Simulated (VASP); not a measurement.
# BaZn (Pm-3m) in VASP: a series of runs

BaZn is run at these levels: PBEsol; tasks: single point, relaxation of cell and atoms.

Everything below comes from runs of VASP 6.6.1. Logs are shortened: lines on timing, memory, paths and dates and some standing lists are left out, and cuts for length are marked.

## (1) The cell of the first run

The structure is cubic, space group Pm-3m (No. 221). Conventional cell: a = 3.993 Å, b = 3.993 Å, c = 3.993 Å, α = 90.00°, β = 90.00°, γ = 90.00°. Ba (site symmetry m-3m) has 8 Zn at 3.46 Å and 6 Ba at 3.99 Å within 4.5 Å. Zn (site symmetry m-3m) has 8 Ba at 3.46 Å and 6 Zn at 3.99 Å within 4.5 Å.

## (2) Single point, PBEsol

Contents of INCAR:

```
PREC = Accurate ; ENCUT = 520
EDIFF = 1E-6 ; ISMEAR = -1
SIGMA = 0.1 ; LREAL = F
LASPH = T ; NELM = 100
ALGO = Normal ; ISIF = 2
LWAVE = F ; LCHARG = F
GGA = PS ; NBANDS = 18
```

Contents of KPOINTS:

```
Automatic mesh
0
Gamma
  10 10 10
```

Contents of POSCAR:

```
BaZn
1.0
    3.9932594769      0.0000000000      0.0000000000
    0.0000000000      3.9932594769      0.0000000000
    0.0000000000      0.0000000000      3.9932594769
Ba Zn
1 1
Direct
    0.0000000000      0.0000000000      0.0000000000
    0.5000000000      0.5000000000      0.5000000000
```

Potentials or basis: VASP PAW PBE potentials, release 64 (Ba_sv, Zn).

Command:

```bash
cat potpaw_PBE.64/Ba_sv/POTCAR potpaw_PBE.64/Zn/POTCAR > POTCAR
mpirun -np 1 vasp_std > vasp.out
```

OUTCAR:

```text
PREC = Accurate
   ENCUT = 520
   EDIFF = 1E-6
   ISMEAR = -1
   LREAL = F
   LASPH = T
   NELM = 100
   ISIF = 2
   GGA = PS

 ion  position               nearest neighbor table
   1  0.000  0.000  0.000-   2 3.46   2 3.46   2 3.46   2 3.46   2 3.46   2 3.46   2 3.46   2 3.46

   2  0.500  0.500  0.500-   1 3.46   1 3.46   1 3.46   1 3.46   1 3.46   1 3.46   1 3.46   1 3.46

  LATTYP: Found a simple cubic cell.
 ALAT       =     3.9932594769

  Lattice vectors:

 A1 = (   3.9932594769,   0.0000000000,   0.0000000000)
 A2 = (   0.0000000000,   3.9932594769,   0.0000000000)
 A3 = (   0.0000000000,   0.0000000000,   3.9932594769)

Analysis of symmetry for initial positions (statically):
=====================================================================
 Subroutine PRICEL returns:
 Original cell was already a primitive cell.

 Routine SETGRP: Setting up the symmetry group for a
 simple cubic supercell.

 Subroutine GETGRP returns: Found 48 space group operations
 (whereof 48 operations were pure point group operations)
 out of a pool of 48 trial point group operations.

The static configuration has the point symmetry O_h .

Analysis of symmetry for dynamics (positions and initial velocities):
=====================================================================
 Subroutine PRICEL returns:
 Original cell was already a primitive cell.

 Routine SETGRP: Setting up the symmetry group for a
 simple cubic supercell.

 Subroutine GETGRP returns: Found 48 space group operations
 (whereof 48 operations were pure point group operations)
 out of a pool of 48 trial point group operations.

The dynamic configuration has the point symmetry O_h .

 Subroutine INISYM returns: Found 48 space group operations
 (whereof 48 operations are pure point group operations),
 and found     1 'primitive' translations

----------------------------------------------------------------------------------------

                                     Primitive cell

  volume of cell :      63.6770

  direct lattice vectors                    reciprocal lattice vectors
     3.993259477  0.000000000  0.000000000     0.250421994  0.000000000  0.000000000
     0.000000000  3.993259477  0.000000000     0.000000000  0.250421994  0.000000000
     0.000000000  0.000000000  3.993259477     0.000000000  0.000000000  0.250421994

  length of vectors
     3.993259477  3.993259477  3.993259477     0.250421994  0.250421994  0.250421994

  position of ions in fractional coordinates (direct lattice)
     0.000000000  0.000000000  0.000000000
     0.500000000  0.500000000  0.500000000

  ion indices of the primitive-cell ions
   primitive index   ion index
                 1           1
                 2           2

----------------------------------------------------------------------------------------

 KPOINTS: Automatic mesh

Automatic generation of k-mesh.
 Grid dimensions read from file:
 generate k-points for:   10   10   10

 Generating k-lattice:

  Cartesian coordinates                     Fractional coordinates (reciprocal lattice)
     0.025042199  0.000000000  0.000000000     0.100000000  0.000000000  0.000000000
     0.000000000  0.025042199  0.000000000     0.000000000  0.100000000  0.000000000
     0.000000000  0.000000000  0.025042199     0.000000000  0.000000000  0.100000000

  Length of vectors
     0.025042199  0.025042199  0.025042199

  Shift w.r.t. Gamma in fractional coordinates (k-lattice)
     0.000000000  0.000000000  0.000000000

 Subroutine IBZKPT returns following result:
 ===========================================

 Found     56 irreducible k-points:

 Following reciprocal coordinates:
            Coordinates               Weight
  0.000000  0.000000  0.000000      1.000000
  0.100000  0.000000  0.000000      6.000000
  0.200000  0.000000  0.000000      6.000000
  0.300000  0.000000  0.000000      6.000000
  0.400000  0.000000  0.000000      6.000000
  0.500000  0.000000  0.000000      3.000000
[... 16 lines left out ...]
  0.200000  0.100000  0.100000     24.000000
  0.300000  0.100000  0.100000     24.000000
 [... further k-points ...]
   k-points           NKPTS =     56   k-points in BZ     NKDIM =     56   number of bands    NBANDS=     18
   number of dos      NEDOS =    301   number of ions     NIONS =      2
   total plane-waves  NPLWV =  27000
   dimension x,y,z NGX =    30 NGY =   30 NGZ =   30
   dimension x,y,z NGXF=    60 NGYF=   60 NGZF=   60
   ions per type =               1   1
   NGX,Y,Z   is equivalent  to a cutoff of  12.49, 12.49, 12.49 a.u.
   NGXF,Y,Z  is equivalent  to a cutoff of  24.98, 24.98, 24.98 a.u.
 SYSTEM =  unknown system
   PREC   = accura    normal or accurate (medium, high low for compatibility)
   ISTART =      0    job   : 0-new  1-cont  2-samecut
   ICHARG =      2    charge: 1-file 2-atom 10-const
   ISPIN  =      1    spin polarized calculation?
   LNONCOLLINEAR =      F non collinear calculations
   LSORBIT =      F    spin-orbit coupling
   LASPH  =      T    aspherical Exc in radial PAW
   ENCUT  =  520.0 eV  38.22 Ry    6.18 a.u.   7.42  7.42  7.42*2*pi/ulx,y,z
   NELM   =    100;   NELMIN=  2; NELMDL= -5     # of ELM steps
   EDIFF  = 0.1E-05   stopping-criterion for ELM
   LREAL  =      F    real-space projection
   EDIFFG = 0.1E-04   stopping-criterion for IOM
   NSW    =      0    number of steps for IOM
   IBRION =     -1    ionic relax: 0-MD 1-quasi-New 2-CG
   NFREE  =      0    steps in history (QN), initial steepest desc. (CG)
   ISIF   =      2    stress and relaxation
   ISYM   =      2    0-nonsym 1-usesym 2-fastsym
   POTIM  = 0.5000    time-step for ionic-motion
   TEBEG  =    0.0;   TEEND  =   0.0 temperature during run
   PSTRESS=    0.0 pullay stress
   NELECT =      22.0000    total number of electrons
   NUPDOWN=      -1.0000    fix difference up-down
   EMIN   =  10.00;   EMAX   =-10.00  energy-range for DOS
   EFERMI =   0.00;   METHOD = LEGACY
   ISMEAR =    -1;   SIGMA  =   0.10  broadening in eV -4-tet -1-fermi 0-gaus
   EFERMI_NEDOS =   21; number of points for ismear=-14 and -15
   IALGO  =     38    algorithm
   IMIX   =      4    mixing-type and parameters
     AMIX     =   0.40;   BMIX     =  1.00
     AMIX_MAG =   1.60;   BMIX_MAG =  1.00
  volume/ion in A,a.u.               =      31.84       214.86
  Fermi-wavevector in a.u.,A,eV,Ry     =   1.148739  2.170803 17.954279  1.319602
  Thomas-Fermi vector in A             =   2.285413
   LORBIT       =      0    0 simple, 1 ext, 2 COOP (PROOUT), +10 PAW based schemes
   GGA     = PS    functional components
   LHFCALC =     F    Hartree Fock is set to
   AEXX    =    0.0000 exact exchange contribution
   IVDW    =     0    specifies the selected vdW correction
   LEPSILON=     F    determine dielectric tensor
   LRPA    =     F    only Hartree local field effects (RPA)
 non-spin polarized calculation
  energy-cutoff  :      520.00
  volume of cell :       63.68
 maximum number of plane-waves:      1743
 NGX is ok and might be reduce to    30
   NGX = 15   NGY = 15   NGZ = 15

 number of electron      22.0000037 magnetization

 Free energy of the ion-electron system (eV)
  ---------------------------------------------------
  ext. energy  EPLUGINS =         0.00000000
  ---------------------------------------------------
  free energy    TOTEN  =        -3.99236720 eV

  energy without entropy =       -3.94206635  energy(sigma->0) =       -3.96721678

 E-fermi :   2.2758     XC(G=0):  -9.2703

 val. band max:        2.2476717774   @ k =   0.4000   0.4000   0.2000
 cond. band min:       2.3091807419   @ k =   0.5000   0.4000   0.4000
 fundamental gap:      0.0615089644
 Fermi energy:         2.2758357896

 k-point     1 :       0.0000    0.0000    0.0000
  band No.  band energies     occupation
      1     -25.8598      2.00000
      2     -10.7830      2.00000
      3     -10.7830      2.00000
      4     -10.7830      2.00000
      5      -4.7406      2.00000
      6      -4.7406      2.00000
[... 10 lines left out ...]
     17       7.5360      0.00000
     18       7.5360      0.00000

 k-point     2 :       0.1000    0.0000    0.0000
  band No.  band energies     occupation
      1     -25.8543      2.00000
      2     -10.8677      2.00000
      3     -10.7764      2.00000
      4     -10.7764      2.00000
      5      -4.7385      2.00000
      6      -4.7299      2.00000
[... 10 lines left out ...]
     17       8.0474      0.00000
     18       8.0474      0.00000

 k-point     3 :       0.2000    0.0000    0.0000
  band No.  band energies     occupation
      1     -25.8397      2.00000
      2     -11.0787      2.00000
      3     -10.7589      2.00000
      4     -10.7589      2.00000
      5      -4.7328      2.00000
      6      -4.7023      2.00000
[... 10 lines left out ...]
     17       8.8659      0.00000
     18       8.8659      0.00000

 k-point     4 :       0.3000    0.0000    0.0000
  band No.  band energies     occupation
      1     -25.8217      2.00000
      2     -11.3213      2.00000
      3     -10.7370      2.00000
      4     -10.7370      2.00000
      5      -4.7257      2.00000
      6      -4.6693      2.00000
[... 10 lines left out ...]
     17       9.3255      0.00000
     18       9.7256      0.00000

 k-point     5 :       0.4000    0.0000    0.0000
  band No.  band energies     occupation
      1     -25.8069      2.00000
      2     -11.5052      2.00000
      3     -10.7192      2.00000
      4     -10.7192      2.00000
      5      -4.7200      2.00000
      6      -4.6534      2.00000
[... 10 lines left out ...]
     17       8.6271      0.00000
     18      10.6466      0.00000

 k-point     6 :       0.5000    0.0000    0.0000
  band No.  band energies     occupation
      1     -25.8013      2.00000
      2     -11.5730      2.00000
      3     -10.7124      2.00000
      4     -10.7124      2.00000
      5      -4.7179      2.00000
      6      -4.6524      2.00000
[... 10 lines left out ...]
     17       8.9224      0.00000
     18      10.3064      0.00000

 k-point     7 :       0.1000    0.1000    0.0000
  band No.  band energies     occupation
      1     -25.8488      2.00000
      2     -10.8714      2.00000
      3     -10.8484      2.00000
      4     -10.7697      2.00000
      5      -4.7324      2.00000
      6      -4.7237      2.00000
[... 10 lines left out ...]
     17       7.8679      0.00000
     18       8.6095      0.00000

 k-point     8 :       0.2000    0.1000    0.0000
  band No.  band energies     occupation
      1     -25.8343      2.00000
      2     -11.0697      2.00000
      3     -10.8380      2.00000
      4     -10.7520      2.00000
      5      -4.7261      2.00000
      6      -4.6985      2.00000
[... 10 lines left out ...]
     17       8.2626      0.00000
     18       9.3735      0.00000
[... 229 lines left out ...]
     17       8.2976      0.00000
     18       8.4721      0.00000

 k-point    20 :       0.5000    0.4000    0.0000
  band No.  band energies     occupation
      1     -25.7513      2.00000
      2     -11.4244      2.00000
      3     -11.3470      2.00000
      4     -10.6408      2.00000
      5      -4.7227      2.00000
      6      -4.7016      2.00000
[... 10 lines left out ...]
     17       7.9089      0.00000
     18       8.7799      0.00000

 k-point    21 :       0.5000    0.5000    0.0000
  band No.  band energies     occupation
      1     -25.7459      2.00000
      2     -11.4080      2.00000
      3     -11.4080      2.00000
      4     -10.6331      2.00000
      5      -4.7291      2.00000
      6      -4.7030      2.00000
[... 10 lines left out ...]
     17       7.6703      0.00000
     18       9.2652      0.00000

 k-point    22 :       0.1000    0.1000    0.1000
  band No.  band energies     occupation
      1     -25.8433      2.00000
      2     -10.8736      2.00000
      3     -10.8414      2.00000
      4     -10.8414      2.00000
      5      -4.7222      2.00000
      6      -4.7222      2.00000
[... 10 lines left out ...]
     17       7.9600      0.00000
     18       8.3105      0.00000

 k-point    23 :       0.2000    0.1000    0.1000
  band No.  band energies     occupation
      1     -25.8289      2.00000
      2     -11.0606      2.00000
      3     -10.8380      2.00000
      4     -10.8227      2.00000
      5      -4.7184      2.00000
      6      -4.6963      2.00000
[... 10 lines left out ...]
     17       8.7433      0.00000
     18       8.9073      0.00000

 k-point    24 :       0.3000    0.1000    0.1000
  band No.  band energies     occupation
      1     -25.8110      2.00000
      2     -11.2968      2.00000
      3     -10.8117      2.00000
      4     -10.7995      2.00000
      5      -4.7136      2.00000
      6      -4.6741      2.00000
[... 10 lines left out ...]
     17       9.1301      0.00000
     18       9.8335      0.00000

 [... further k-points ...]

------------------------ aborting loop because EDIFF is reached ----------------------------------------

  FORCE on cell =-STRESS in cart. coord.  units (eV):
  Direction    XX          YY          ZZ          XY          YZ          ZX
  --------------------------------------------------------------------------------------
  -------------------------------------------------------------------------------------
  Total        0.1592490      0.1592490      0.1592490      0.0000000      0.0000000     -0.0000000
  in kB        4.0068658      4.0068658      4.0068658      0.0000000      0.0000000     -0.0000000
  external PRESSURE =       4.0068658 kB  Pullay stress =       0.0000000 kB

 VOLUME and BASIS-vectors are now :
 -----------------------------------------------------------------------------
  energy-cutoff  :      520.00
  volume of cell :       63.68
      direct lattice vectors                 reciprocal lattice vectors
     3.993259477  0.000000000  0.000000000     0.250421994  0.000000000  0.000000000
     0.000000000  3.993259477  0.000000000     0.000000000  0.250421994  0.000000000
     0.000000000  0.000000000  3.993259477     0.000000000  0.000000000  0.250421994

 POSITION                                       TOTAL-FORCE (eV/Angst)
 -----------------------------------------------------------------------------------
      0.00000      0.00000      0.00000         0.000000      0.000000      0.000000
      1.99663      1.99663      1.99663         0.000000      0.000000      0.000000
 -----------------------------------------------------------------------------------
    total drift:                                0.000000      0.000000      0.000000

  FREE ENERGIE OF THE ION-ELECTRON SYSTEM (eV)
  ---------------------------------------------------
  free  energy   TOTEN  =        -3.9923672044 eV

  energy  without entropy=       -3.9420663464  energy(sigma->0) =       -3.96721678
```

Run time: 24 s. Hardware: 1 thread of Intel Xeon Platinum 8488C (Sapphire Rapids), shared host; peak memory 0.21 GiB.

What came out:

```yaml
Free_energy: -3.9924 eV
Pressure: 0.4 GPa
Band_gap_on_the_k_mesh: zero (bands 11 and 12 overlap by 2.27 eV)
```

Caveat: the PAW data sets were made with another functional, which shifts forces and pressure a little; spin-orbit coupling is left out, which moves the levels of the heavy elements.

(Part 1 of 2 ends here.)

The gap in the log of VASP goes by the Fermi energy; the results here count the filled bands.